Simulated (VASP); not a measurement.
# Ta3Sb (Pm-3n) in VASP: a series of runs

Runs on Ta3Sb. Level: PBEsol. Tasks: single point.

Program: VASP 6.6.1. These are calculated values, not measurements. Logs are shortened: lines on timing, memory, paths and dates and some standing lists are left out, and cuts for length are marked.

## (1) The cell of the first run

The structure is cubic, space group Pm-3n (No. 223). Conventional cell: a = 5.132 Å, b = 5.132 Å, c = 5.132 Å, α = 90.00°, β = 90.00°, γ = 90.00°. Within 3.4 Å of Ta (site symmetry -4m2) lie 10 Ta at 2.57 to 3.14 Å and 4 Sb at 2.87 Å. Sb (site symmetry m-3) has 12 Ta at 2.87 Å within 3.8 Å.

## (2) Single point, PBEsol (16.90 Å³/atom)

The input, INCAR:

```
  ALGO = Fast
  EDIFF = 1E-6
  ENCUT = 520
  GGA = PS
  ISIF = 2
  ISMEAR = 0
  LASPH = T
  LCHARG = F
  LREAL = F
  LWAVE = F
  NBANDS = 48
  NELM = 100
  PREC = Accurate
  SIGMA = 0.1
```

The input, KPOINTS:

```
k-points
0
Gamma
  8 8 8
```

The input, POSCAR:

```
Ta3Sb
1.0
    5.1322316802      0.0000000000      0.0000000000
    0.0000000000      5.1322316802      0.0000000000
    0.0000000000      0.0000000000      5.1322316802
Ta Sb
6 2
Direct
    0.2500000000      0.0000000000      0.5000000000
    0.5000000000      0.7500000000      0.0000000000
    0.7500000000      0.0000000000      0.5000000000
    0.5000000000      0.2500000000      0.0000000000
    0.0000000000      0.5000000000      0.7500000000
    0.0000000000      0.5000000000      0.2500000000
    0.0000000000      0.0000000000      0.0000000000
    0.5000000000      0.5000000000      0.5000000000
```

Potentials or basis: VASP PAW PBE potentials, release 64 (Ta_pv, Sb).

Command:

```console
> cat potpaw_PBE.64/Ta_pv/POTCAR potpaw_PBE.64/Sb/POTCAR > POTCAR
> mpirun -np 1 vasp_std > vasp.out
```

OUTCAR:

```text
EDIFF = 1E-6
   ENCUT = 520
   GGA = PS
   ISIF = 2
   ISMEAR = 0
   LASPH = T
   LREAL = F
   NELM = 100
   PREC = Accurate

 ion  position               nearest neighbor table
   1  0.250  0.000  0.500-   3 2.57   3 2.57   8 2.87   7 2.87   8 2.87   7 2.87   4 3.14   2 3.14
                             4 3.14   5 3.14   5 3.14   6 3.14   6 3.14   2 3.14
   2  0.500  0.750  0.000-   4 2.57   4 2.57   8 2.87   8 2.87   7 2.87   7 2.87   1 3.14   1 3.14
                             3 3.14   5 3.14   6 3.14   5 3.14   6 3.14   3 3.14
   3  0.750  0.000  0.500-   1 2.57   1 2.57   8 2.87   7 2.87   8 2.87   7 2.87   4 3.14   2 3.14
                             4 3.14   5 3.14   5 3.14   6 3.14   6 3.14   2 3.14
   4  0.500  0.250  0.000-   2 2.57   2 2.57   8 2.87   8 2.87   7 2.87   7 2.87   3 3.14   1 3.14
                             3 3.14   5 3.14   6 3.14   5 3.14   6 3.14   1 3.14
   5  0.000  0.500  0.750-   6 2.57   6 2.57   8 2.87   7 2.87   7 2.87   8 2.87   3 3.14   4 3.14
                             1 3.14   3 3.14   1 3.14   2 3.14   4 3.14   2 3.14
   6  0.000  0.500  0.250-   5 2.57   5 2.57   8 2.87   7 2.87   7 2.87   8 2.87   3 3.14   4 3.14
                             1 3.14   3 3.14   1 3.14   2 3.14   4 3.14   2 3.14
   7  0.000  0.000  0.000-   1 2.87   2 2.87   3 2.87   4 2.87   5 2.87   6 2.87   1 2.87   3 2.87
                             5 2.87   6 2.87   2 2.87   4 2.87
   8  0.500  0.500  0.500-   1 2.87   2 2.87   3 2.87   4 2.87   5 2.87   6 2.87   2 2.87   4 2.87
                             1 2.87   3 2.87   5 2.87   6 2.87

  LATTYP: Found a simple cubic cell.
 ALAT       =     5.1322316802

  Lattice vectors:

 A1 = (   5.1322316802,   0.0000000000,   0.0000000000)
 A2 = (   0.0000000000,   5.1322316802,   0.0000000000)
 A3 = (   0.0000000000,   0.0000000000,   5.1322316802)

Analysis of symmetry for initial positions (statically):
=====================================================================
 Subroutine PRICEL returns:
 Original cell was already a primitive cell.

 Routine SETGRP: Setting up the symmetry group for a
 simple cubic supercell.

 Subroutine GETGRP returns: Found 48 space group operations
 (whereof 24 operations were pure point group operations)
 out of a pool of 48 trial point group operations.

The static configuration has the point symmetry T_h .
 The point group associated with its full space group is O_h .

Analysis of symmetry for dynamics (positions and initial velocities):
=====================================================================
 Subroutine PRICEL returns:
 Original cell was already a primitive cell.

 Routine SETGRP: Setting up the symmetry group for a
 simple cubic supercell.

 Subroutine GETGRP returns: Found 48 space group operations
 (whereof 24 operations were pure point group operations)
 out of a pool of 48 trial point group operations.

The dynamic configuration has the point symmetry T_h .
 The point group associated with its full space group is O_h .

 Subroutine INISYM returns: Found 48 space group operations
 (whereof 24 operations are pure point group operations),
 and found     1 'primitive' translations

----------------------------------------------------------------------------------------

                                     Primitive cell

  volume of cell :     135.1820

  direct lattice vectors                    reciprocal lattice vectors
     5.132231680  0.000000000  0.000000000     0.194847010  0.000000000  0.000000000
     0.000000000  5.132231680  0.000000000     0.000000000  0.194847010  0.000000000
     0.000000000  0.000000000  5.132231680     0.000000000  0.000000000  0.194847010

  length of vectors
     5.132231680  5.132231680  5.132231680     0.194847010  0.194847010  0.194847010

  position of ions in fractional coordinates (direct lattice)
     0.250000000  0.000000000  0.500000000
     0.500000000  0.750000000  0.000000000
     0.750000000  0.000000000  0.500000000
     0.500000000  0.250000000  0.000000000
     0.000000000  0.500000000  0.750000000
     0.000000000  0.500000000  0.250000000
     0.000000000  0.000000000  0.000000000
     0.500000000  0.500000000  0.500000000

  ion indices of the primitive-cell ions
   primitive index   ion index
                 1           1
                 2           2
                 3           3
                 4           4
                 5           5
                 6           6
                 7           7
                 8           8

----------------------------------------------------------------------------------------

 KPOINTS: k-points

Automatic generation of k-mesh.
 Grid dimensions read from file:
 generate k-points for:    8    8    8

 Generating k-lattice:

  Cartesian coordinates                     Fractional coordinates (reciprocal lattice)
     0.024355876  0.000000000  0.000000000     0.125000000  0.000000000  0.000000000
     0.000000000  0.024355876  0.000000000     0.000000000  0.125000000  0.000000000
     0.000000000  0.000000000  0.024355876     0.000000000  0.000000000  0.125000000

  Length of vectors
     0.024355876  0.024355876  0.024355876

  Shift w.r.t. Gamma in fractional coordinates (k-lattice)
     0.000000000  0.000000000  0.000000000

 Subroutine IBZKPT returns following result:
 ===========================================

 Found     35 irreducible k-points:

 Following reciprocal coordinates:
            Coordinates               Weight
  0.000000  0.000000  0.000000      1.000000
  0.125000  0.000000  0.000000      6.000000
  0.250000  0.000000  0.000000      6.000000
  0.375000  0.000000  0.000000      6.000000
  0.500000  0.000000  0.000000      3.000000
  0.125000  0.125000  0.000000     12.000000
[... 16 lines left out ...]
  0.375000  0.375000  0.125000     24.000000
  0.500000  0.375000  0.125000     24.000000
 [... further k-points ...]
   k-points           NKPTS =     35   k-points in BZ     NKDIM =     35   number of bands    NBANDS=     48
   number of dos      NEDOS =    301   number of ions     NIONS =      8
   total plane-waves  NPLWV =  64000
   dimension x,y,z NGX =    40 NGY =   40 NGZ =   40
   dimension x,y,z NGXF=    80 NGYF=   80 NGZF=   80
   ions per type =               6   2
   NGX,Y,Z   is equivalent  to a cutoff of  12.96, 12.96, 12.96 a.u.
   NGXF,Y,Z  is equivalent  to a cutoff of  25.91, 25.91, 25.91 a.u.
 SYSTEM =  unknown system
   PREC   = accura    normal or accurate (medium, high low for compatibility)
   ISTART =      0    job   : 0-new  1-cont  2-samecut
   ICHARG =      2    charge: 1-file 2-atom 10-const
   ISPIN  =      1    spin polarized calculation?
   LNONCOLLINEAR =      F non collinear calculations
   LSORBIT =      F    spin-orbit coupling
   LASPH  =      T    aspherical Exc in radial PAW
   ENCUT  =  520.0 eV  38.22 Ry    6.18 a.u.   9.54  9.54  9.54*2*pi/ulx,y,z
   NELM   =    100;   NELMIN=  2; NELMDL= -5     # of ELM steps
   EDIFF  = 0.1E-05   stopping-criterion for ELM
   LREAL  =      F    real-space projection
   EDIFFG = 0.1E-04   stopping-criterion for IOM
   NSW    =      0    number of steps for IOM
   IBRION =     -1    ionic relax: 0-MD 1-quasi-New 2-CG
   NFREE  =      0    steps in history (QN), initial steepest desc. (CG)
   ISIF   =      2    stress and relaxation
   ISYM   =      2    0-nonsym 1-usesym 2-fastsym
   POTIM  = 0.5000    time-step for ionic-motion
   TEBEG  =    0.0;   TEEND  =   0.0 temperature during run
   PSTRESS=    0.0 pullay stress
   NELECT =      76.0000    total number of electrons
   NUPDOWN=      -1.0000    fix difference up-down
   EMIN   =  10.00;   EMAX   =-10.00  energy-range for DOS
   EFERMI =   0.00;   METHOD = LEGACY
   ISMEAR =     0;   SIGMA  =   0.10  broadening in eV -4-tet -1-fermi 0-gaus
   EFERMI_NEDOS =   21; number of points for ismear=-14 and -15
   IALGO  =     68    algorithm
   IMIX   =      4    mixing-type and parameters
     AMIX     =   0.40;   BMIX     =  1.00
     AMIX_MAG =   1.60;   BMIX_MAG =  1.00
  volume/ion in A,a.u.               =      16.90       114.03
  Fermi-wavevector in a.u.,A,eV,Ry     =   1.351159  2.553320 24.839211  1.825631
  Thomas-Fermi vector in A             =   2.478604
   LORBIT       =      0    0 simple, 1 ext, 2 COOP (PROOUT), +10 PAW based schemes
   GGA     = PS    functional components
   LHFCALC =     F    Hartree Fock is set to
   AEXX    =    0.0000 exact exchange contribution
   IVDW    =     0    specifies the selected vdW correction
   LEPSILON=     F    determine dielectric tensor
   LRPA    =     F    only Hartree local field effects (RPA)
 non-spin polarized calculation
 RMM-DIIS sequential band-by-band and
 Gauss-broadening in eV      SIGMA  =   0.10
  energy-cutoff  :      520.00
  volume of cell :      135.18
 maximum number of plane-waves:      3743
 NGX is ok and might be reduce to    40
   NGX = 19   NGY = 19   NGZ = 19

 number of electron      76.0000013 magnetization

 Free energy of the ion-electron system (eV)
  ---------------------------------------------------
  ext. energy  EPLUGINS =         0.00000000
  ---------------------------------------------------
  free energy    TOTEN  =       -85.20984860 eV

  energy without entropy =      -85.19325832  energy(sigma->0) =      -85.20155346

 E-fermi :   8.4770     XC(G=0): -12.9021

 val. band max:        8.4723395967   @ k =   0.5000   0.5000   0.0000
 cond. band min:       8.4890303039   @ k =   0.3750   0.3750   0.1250
 fundamental gap:      0.0166907072
 Fermi energy:         8.4769904750

 k-point     1 :       0.0000    0.0000    0.0000
  band No.  band energies     occupation
      1     -26.4280      2.00000
      2     -26.4280      2.00000
      3     -26.2681      2.00000
      4     -25.6809      2.00000
      5     -25.6809      2.00000
      6     -25.6809      2.00000
[... 40 lines left out ...]
     47      13.1901      0.00000
     48      13.3814      0.00000

 k-point     2 :       0.1250    0.0000    0.0000
  band No.  band energies     occupation
      1     -26.4260      2.00000
      2     -26.3928      2.00000
      3     -26.2421      2.00000
      4     -25.6783      2.00000
      5     -25.6783      2.00000
      6     -25.6614      2.00000
[... 40 lines left out ...]
     47      12.9439      0.00000
     48      12.9930      0.00000

 k-point     3 :       0.2500    0.0000    0.0000
  band No.  band energies     occupation
      1     -26.4200      2.00000
      2     -26.3671      2.00000
      3     -26.0885      2.00000
      4     -25.6721      2.00000
      5     -25.6721      2.00000
      6     -25.6082      2.00000
[... 40 lines left out ...]
     47      12.3731      0.00000
     48      12.4160      0.00000

 k-point     4 :       0.3750    0.0000    0.0000
  band No.  band energies     occupation
      1     -26.4095      2.00000
      2     -26.3777      2.00000
      3     -25.7960      2.00000
      4     -25.6665      2.00000
      5     -25.6665      2.00000
      6     -25.5329      2.00000
[... 958 lines left out ...]
     47      11.8255      0.00000
     48      12.2576      0.00000

 k-point    23 :       0.3750    0.3750    0.1250
  band No.  band energies     occupation
      1     -26.3319      2.00000
      2     -25.8703      2.00000
      3     -25.8028      2.00000
      4     -25.5782      2.00000
      5     -25.5550      2.00000
      6     -25.5459      2.00000
[... 40 lines left out ...]
     47      11.7946      0.00000
     48      12.2357      0.00000

 k-point    24 :       0.5000    0.3750    0.1250
  band No.  band energies     occupation
      1     -26.3326      2.00000
      2     -25.8429      2.00000
      3     -25.6168      2.00000
      4     -25.5729      2.00000
      5     -25.5306      2.00000
      6     -25.4645      2.00000
[... 40 lines left out ...]
     47      11.7118      0.00000
     48      12.2348      0.00000

 [... further k-points ...]

------------------------ aborting loop because EDIFF is reached ----------------------------------------

  FORCE on cell =-STRESS in cart. coord.  units (eV):
  Direction    XX          YY          ZZ          XY          YZ          ZX
  --------------------------------------------------------------------------------------
  -------------------------------------------------------------------------------------
  Total       12.5597416     12.5597416     12.5597416     -0.0000000      0.0000000     -0.0000000
  in kB      148.8581195    148.8581195    148.8581195     -0.0000000      0.0000000     -0.0000000
  external PRESSURE =     148.8581195 kB  Pullay stress =       0.0000000 kB

 VOLUME and BASIS-vectors are now :
 -----------------------------------------------------------------------------
  energy-cutoff  :      520.00
  volume of cell :      135.18
      direct lattice vectors                 reciprocal lattice vectors
     5.132231680  0.000000000  0.000000000     0.194847010  0.000000000  0.000000000
     0.000000000  5.132231680  0.000000000     0.000000000  0.194847010  0.000000000
     0.000000000  0.000000000  5.132231680     0.000000000  0.000000000  0.194847010

 POSITION                                       TOTAL-FORCE (eV/Angst)
 -----------------------------------------------------------------------------------
      1.28306      0.00000      2.56612        -0.000000      0.000000      0.000000
      2.56612      3.84917      0.00000        -0.000000     -0.000000     -0.000000
      3.84917      0.00000      2.56612         0.000000     -0.000000     -0.000000
      2.56612      1.28306      0.00000        -0.000000      0.000000     -0.000000
      0.00000      2.56612      3.84917        -0.000000      0.000000     -0.000000
      0.00000      2.56612      1.28306         0.000000     -0.000000      0.000000
      0.00000      0.00000      0.00000         0.000000      0.000000      0.000000
      2.56612      2.56612      2.56612         0.000000      0.000000      0.000000
 -----------------------------------------------------------------------------------
    total drift:                               -0.000000     -0.000000      0.000000

  FREE ENERGIE OF THE ION-ELECTRON SYSTEM (eV)
  ---------------------------------------------------
  free  energy   TOTEN  =       -85.2098485985 eV

  energy  without entropy=      -85.1932583194  energy(sigma->0) =      -85.20155346
```

It took 2.3 min on 1 thread of AMD EPYC 9R45 (Zen 5), shared host; peak memory 0.32 GiB.

What came out:

* Free energy: -85.2098 eV
* Pressure: 14.9 GPa
* Band gap on the k mesh: zero (bands 38 and 39 overlap by 0.52 eV)

Caveat: the cell stands under pressure; the PAW data sets were made with another functional, which shifts forces and pressure a little; spin-orbit coupling is left out, which moves the levels of the heavy elements.

## (3) Single point, PBEsol (17.44 Å³/atom)

This run uses another cell than the first one, of 17.44 Å³/atom.

The input, INCAR:

```
PREC = Accurate
ENCUT = 520
EDIFF = 1E-7
ISMEAR = 0
SIGMA = 0.1
LREAL = F
LASPH = T
NELM = 80
ALGO = Fast
ISIF = 2
LWAVE = F
LCHARG = T
GGA = PS
LELF = T
LVHAR = T
NBANDS = 48
```

The input, KPOINTS:

```
regular mesh
0
Gamma
  8 8 8
```

Changes to POSCAR since step 2:

```diff
@@ -2,5 +2,5 @@
 1.0
-    5.1322316802      0.0000000000      0.0000000000
-    0.0000000000      5.1322316802      0.0000000000
-    0.0000000000      0.0000000000      5.1322316802
+    5.1862591418      0.0000000000      0.0000000000
+    0.0000000000      5.1862591418      0.0000000000
+    0.0000000000      0.0000000000      5.1862591418
 Ta Sb
```

Potentials or basis: VASP PAW PBE potentials, release 64 (Ta_pv, Sb).

Command:

```console
> cat potpaw_PBE.64/Ta_pv/POTCAR potpaw_PBE.64/Sb/POTCAR > POTCAR
> mpirun -np 1 vasp_std > vasp.out
```

It took 2.7 min on 1 thread of AMD EPYC 9R45 (Zen 5), shared host; peak memory 0.32 GiB.

The run converged. Its results:

```
Free energy            : -85.5040 eV
Pressure               : 7.1 GPa
Band gap on the k mesh : zero (bands 38 and 39 overlap by 0.54 eV)
```

Levels at points of the mesh, in eV from the Fermi level:
```tsv
k point	band 35	band 36	band 37	band 38	band 39	band 40	band 41	band 42
(0.00, 0.00, 0.00)	-1.07	-1.07	-0.27	-0.27	0.38	2.85	2.85	2.85
(0.50, 0.00, 0.00)	-1.33	-1.33	-1.02	-1.02	1.58	1.58	2.45	2.45
(0.50, 0.50, 0.00)	-0.31	0.03	0.03	0.37	0.48	0.48	0.55	0.63
(0.50, 0.50, 0.50)	-0.28	-0.28	-0.17	-0.17	-0.17	-0.17	-0.17	-0.17
```

Caveat: the cell stands under pressure; the PAW data sets were made with another functional, which shifts forces and pressure a little; spin-orbit coupling is left out, which moves the levels of the heavy elements.

[end of part 1 of 2]
